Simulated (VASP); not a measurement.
# ZnSe (F-43m) in VASP: notebook, part 2 of 2

VASP 6.6.1. The steps go on from the part before.

### 3 Single point, revPBE+D4 (22.64 Å³/atom)

INCAR

```
PREC     = Accurate       # precision mode
ENCUT    = 500            # plane-wave cutoff, eV
EDIFF    = 1E-6           # SCF threshold, eV
ISMEAR   = 0              # smearing method
SIGMA    = 0.05           # smearing width, eV
LREAL    = False          # projectors in reciprocal space
LASPH    = True           # aspherical terms in the spheres
NELM     = 120            # most SCF steps
ALGO     = Normal         # electronic algorithm
ISIF     = 2              # what is computed and relaxed
LWAVE    = False          # write WAVECAR
LCHARG   = True           # write CHGCAR
GGA      = RE             # functional
IVDW     = 13             # dispersion correction
LELF     = True           # ELF
LVHAR    = True         
NBANDS   = 16             # bands
GGA_COMPAT= False
```

KPOINTS

```
Automatic mesh
0
Gamma
  8 8 8
```

POSCAR

```
ZnSe
1.0
    0.0000000000      2.8288559927      2.8288559927
    2.8288559927      0.0000000000      2.8288559927
    2.8288559927      2.8288559927      0.0000000000
Zn Se
1 1
Direct
    0.0000000000      0.0000000000      0.0000000000
    0.7500000000      0.7500000000      0.7500000000
```

Potentials or basis: VASP PAW PBE potentials, release 64 (Zn, Se).

Started as:

```console
$ cat potpaw_PBE.64/Zn/POTCAR potpaw_PBE.64/Se/POTCAR > POTCAR
$ mpirun -np 1 vasp_std > vasp.out
```

OUTCAR:

```text
PREC = Accurate
   ENCUT = 500
   EDIFF = 1E-6
   ISMEAR = 0
   LREAL = False
   LASPH = True
   NELM = 120
   ISIF = 2
   GGA = RE
   IVDW = 13

 ion  position               nearest neighbor table
   1  0.000  0.000  0.000-   2 2.45   2 2.45   2 2.45   2 2.45
   2  0.750  0.750  0.750-   1 2.45   1 2.45   1 2.45   1 2.45

  LATTYP: Found a face centered cubic cell.
 ALAT       =     5.6577119854

  Lattice vectors:

 A1 = (   0.0000000000,   2.8288559927,   2.8288559927)
 A2 = (   2.8288559927,   0.0000000000,   2.8288559927)
 A3 = (   2.8288559927,   2.8288559927,   0.0000000000)

Analysis of symmetry for initial positions (statically):
=====================================================================
 Subroutine PRICEL returns:
 Original cell was already a primitive cell.

 Routine SETGRP: Setting up the symmetry group for a
 face centered cubic supercell.

 Subroutine GETGRP returns: Found 24 space group operations
 (whereof 24 operations were pure point group operations)
 out of a pool of 48 trial point group operations.

The static configuration has the point symmetry T_d .

Analysis of symmetry for dynamics (positions and initial velocities):
=====================================================================
 Subroutine PRICEL returns:
 Original cell was already a primitive cell.

 Routine SETGRP: Setting up the symmetry group for a
 face centered cubic supercell.

 Subroutine GETGRP returns: Found 24 space group operations
 (whereof 24 operations were pure point group operations)
 out of a pool of 48 trial point group operations.

The dynamic configuration has the point symmetry T_d .

 Subroutine INISYM returns: Found 24 space group operations
 (whereof 24 operations are pure point group operations),
 and found     1 'primitive' translations

----------------------------------------------------------------------------------------

                                     Primitive cell

  volume of cell :      45.2754

  direct lattice vectors                    reciprocal lattice vectors
     0.000000000  2.828855993  2.828855993    -0.176749895  0.176749895  0.176749895
     2.828855993  0.000000000  2.828855993     0.176749895 -0.176749895  0.176749895
     2.828855993  2.828855993  0.000000000     0.176749895  0.176749895 -0.176749895

  length of vectors
     4.000606511  4.000606511  4.000606511     0.306139799  0.306139799  0.306139799

  position of ions in fractional coordinates (direct lattice)
     0.000000000  0.000000000  0.000000000
     0.750000000  0.750000000  0.750000000

  ion indices of the primitive-cell ions
   primitive index   ion index
                 1           1
                 2           2

----------------------------------------------------------------------------------------

 KPOINTS: Automatic mesh

Automatic generation of k-mesh.
 Grid dimensions read from file:
 generate k-points for:    8    8    8

 Generating k-lattice:

  Cartesian coordinates                     Fractional coordinates (reciprocal lattice)
    -0.022093737  0.022093737  0.022093737     0.125000000  0.000000000  0.000000000
     0.022093737 -0.022093737  0.022093737     0.000000000  0.125000000  0.000000000
     0.022093737  0.022093737 -0.022093737     0.000000000  0.000000000  0.125000000

  Length of vectors
     0.038267475  0.038267475  0.038267475

  Shift w.r.t. Gamma in fractional coordinates (k-lattice)
     0.000000000  0.000000000  0.000000000

 Subroutine IBZKPT returns following result:
 ===========================================

 Found     29 irreducible k-points:

 Following reciprocal coordinates:
            Coordinates               Weight
  0.000000  0.000000  0.000000      1.000000
  0.125000  0.000000  0.000000      8.000000
  0.250000  0.000000  0.000000      8.000000
  0.375000  0.000000  0.000000      8.000000
  0.500000  0.000000  0.000000      4.000000
  0.125000  0.125000  0.000000      6.000000
[... 16 lines left out ...]
  0.500000  0.250000  0.125000     48.000000
 -0.375000  0.250000  0.125000     24.000000
 [... further k-points ...]
   k-points           NKPTS =     29   k-points in BZ     NKDIM =     29   number of bands    NBANDS=     16
   number of dos      NEDOS =    301   number of ions     NIONS =      2
   total plane-waves  NPLWV =  27000
   dimension x,y,z NGX =    30 NGY =   30 NGZ =   30
   dimension x,y,z NGXF=    60 NGYF=   60 NGZF=   60
   ions per type =               1   1
   NGX,Y,Z   is equivalent  to a cutoff of  12.47, 12.47, 12.47 a.u.
   NGXF,Y,Z  is equivalent  to a cutoff of  24.93, 24.93, 24.93 a.u.
 SYSTEM =  unknown system
   PREC   = accura    normal or accurate (medium, high low for compatibility)
   ISTART =      0    job   : 0-new  1-cont  2-samecut
   ICHARG =      2    charge: 1-file 2-atom 10-const
   ISPIN  =      1    spin polarized calculation?
   LNONCOLLINEAR =      F non collinear calculations
   LSORBIT =      F    spin-orbit coupling
   LASPH  =      T    aspherical Exc in radial PAW
   ENCUT  =  500.0 eV  36.75 Ry    6.06 a.u.   7.29  7.29  7.29*2*pi/ulx,y,z
   NELM   =    120;   NELMIN=  2; NELMDL= -5     # of ELM steps
   EDIFF  = 0.1E-05   stopping-criterion for ELM
   LREAL  =      F    real-space projection
   EDIFFG = 0.1E-04   stopping-criterion for IOM
   NSW    =      0    number of steps for IOM
   IBRION =     -1    ionic relax: 0-MD 1-quasi-New 2-CG
   NFREE  =      0    steps in history (QN), initial steepest desc. (CG)
   ISIF   =      2    stress and relaxation
   ISYM   =      2    0-nonsym 1-usesym 2-fastsym
   POTIM  = 0.5000    time-step for ionic-motion
   TEBEG  =    0.0;   TEEND  =   0.0 temperature during run
   PSTRESS=    0.0 pullay stress
   NELECT =      18.0000    total number of electrons
   NUPDOWN=      -1.0000    fix difference up-down
   EMIN   =  10.00;   EMAX   =-10.00  energy-range for DOS
   EFERMI =   0.00;   METHOD = LEGACY
   ISMEAR =     0;   SIGMA  =   0.05  broadening in eV -4-tet -1-fermi 0-gaus
   EFERMI_NEDOS =   21; number of points for ismear=-14 and -15
   IALGO  =     38    algorithm
   IMIX   =      4    mixing-type and parameters
     AMIX     =   0.40;   BMIX     =  1.00
     AMIX_MAG =   1.60;   BMIX_MAG =  1.00
  volume/ion in A,a.u.               =      22.64       152.77
  Fermi-wavevector in a.u.,A,eV,Ry     =   1.203774  2.274802 19.715807  1.449071
  Thomas-Fermi vector in A             =   2.339518
   LORBIT       =      0    0 simple, 1 ext, 2 COOP (PROOUT), +10 PAW based schemes
   GGA     = RE    functional components
   LHFCALC =     F    Hartree Fock is set to
   AEXX    =    0.0000 exact exchange contribution
   IVDW    =    13    specifies the selected vdW correction
   LEPSILON=     F    determine dielectric tensor
   LRPA    =     F    only Hartree local field effects (RPA)
 non-spin polarized calculation
 Gauss-broadening in eV      SIGMA  =   0.05
  energy-cutoff  :      500.00
  volume of cell :       45.28
 maximum number of plane-waves:      1174
 NGX is ok and might be reduce to    30
   NGX = 15   NGY = 15   NGZ = 15

 number of electron      18.0000008 magnetization

 Free energy of the ion-electron system (eV)
  ---------------------------------------------------
  ext. energy  EPLUGINS =         0.00000000
  ---------------------------------------------------
  free energy    TOTEN  =        -5.43147584 eV

  energy without entropy =       -5.43147584  energy(sigma->0) =       -5.43147584

 E-fermi :   2.0307     XC(G=0):  -9.1944

 val. band max:        1.7426424636   @ k =   0.0000   0.0000   0.0000
 cond. band min:       3.1721986736   @ k =   0.0000   0.0000   0.0000
 fundamental gap:      1.4295562099
 Fermi energy:         2.0306795454

 k-point     1 :       0.0000    0.0000    0.0000
  band No.  band energies     occupation
      1     -11.5219      2.00000
      2      -4.7914      2.00000
      3      -4.7914      2.00000
      4      -4.7914      2.00000
      5      -4.4145      2.00000
      6      -4.4145      2.00000
[... 8 lines left out ...]
     15      13.2067      0.00000
     16      13.2067      0.00000
[... 419 lines left out ...]
 k-point    24 :      -0.3750    0.2500    0.1250
  band No.  band energies     occupation
      1     -10.5944      2.00000
      2      -4.6862      2.00000
      3      -4.6483      2.00000
      4      -4.4464      2.00000
      5      -4.4073      2.00000
      6      -4.2025      2.00000
[... 8 lines left out ...]
     15      14.5991      0.00000
     16      15.4126      0.00000

 [... further k-points ...]

------------------------ aborting loop because EDIFF is reached ----------------------------------------

  DFT-D4 for vdW energy calculation

  Edisp (eV):   -1.10717

  FORCE on cell =-STRESS in cart. coord.  units (eV):
  Direction    XX          YY          ZZ          XY          YZ          ZX
  --------------------------------------------------------------------------------------
  -------------------------------------------------------------------------------------
  Total      -0.06273    -0.06273    -0.06273     0.00000    -0.00000     0.00000
  in kB      -2.21982    -2.21982    -2.21982     0.00000    -0.00000     0.00000
  external pressure =       -2.22 kB  Pullay stress =        0.00 kB

 VOLUME and BASIS-vectors are now :
 -----------------------------------------------------------------------------
  energy-cutoff  :      500.00
  volume of cell :       45.28
      direct lattice vectors                 reciprocal lattice vectors
     0.000000000  2.828855993  2.828855993    -0.176749895  0.176749895  0.176749895
     2.828855993  0.000000000  2.828855993     0.176749895 -0.176749895  0.176749895
     2.828855993  2.828855993  0.000000000     0.176749895  0.176749895 -0.176749895

 POSITION                                       TOTAL-FORCE (eV/Angst)
 -----------------------------------------------------------------------------------
      0.00000      0.00000      0.00000        -0.000000      0.000000      0.000000
      4.24328      4.24328      4.24328         0.000000     -0.000000     -0.000000
 -----------------------------------------------------------------------------------
    total drift:                                0.000000      0.000000      0.000000

  FREE ENERGIE OF THE ION-ELECTRON SYSTEM (eV)
  ---------------------------------------------------
  free  energy   TOTEN  =        -6.5386477708 eV

  energy  without entropy=       -6.5386477708  energy(sigma->0) =       -6.53864777
```

Run time: 20 s. Hardware: 1 thread of Intel Xeon 8481C, shared host; peak memory 0.18 GiB.

Results:

| Property | Result |
| --- | --- |
| Free energy | -6.5386 eV |
| Pressure | -0.2 GPa |
| Band gap on the k mesh | 1.43 eV |
| Dispersion energy per atom | -0.554 eV |

Levels at points of the mesh, in eV from the valence-band top:
```csv
k point,band 6,band 7,band 8,band 9,band 10,band 11,band 12,band 13
"(0.00, 0.00, 0.00)",-6.16,0.00,0.00,0.00,1.43,5.84,5.84,5.84
"(0.50, 0.00, 0.00)",-6.00,-5.23,-0.87,-0.87,2.64,6.42,6.42,8.74
"(0.50, 0.50, 0.00)",-5.97,-4.74,-2.19,-2.19,3.08,3.53,10.90,11.35
```

Caveat: the PAW data sets were made with another functional, which shifts forces and pressure a little.

### 4 Comparison with measurements

Step 2. Against the measured gap of ZnSe, 2.695 eV (an exciton energy, a little under the gap; 300 K; “Alloy Disordering Effects on the Thermal Conductivity and Energy Gap Temperature Dependence of Cd1−xZnxSe Ternary Crystals Grown by the Bridgman Method”, 2023, pmc:10253836), the calculated 1.89 eV is off by -0.80 eV. Spin-orbit coupling on Se is left out. The value is that of r2SCAN+D3(BJ), without temperature or zero-point motion.

Step 3. Against the measured gap of ZnSe, 2.695 eV (an exciton energy, a little under the gap; 300 K; “Alloy Disordering Effects on the Thermal Conductivity and Energy Gap Temperature Dependence of Cd1−xZnxSe Ternary Crystals Grown by the Bridgman Method”, 2023, pmc:10253836), the calculated 1.43 eV is off by -1.27 eV. Spin-orbit coupling on Se is left out. The value is that of revPBE+D4, without temperature or zero-point motion. Semilocal functionals fall short of measured gaps as a rule.
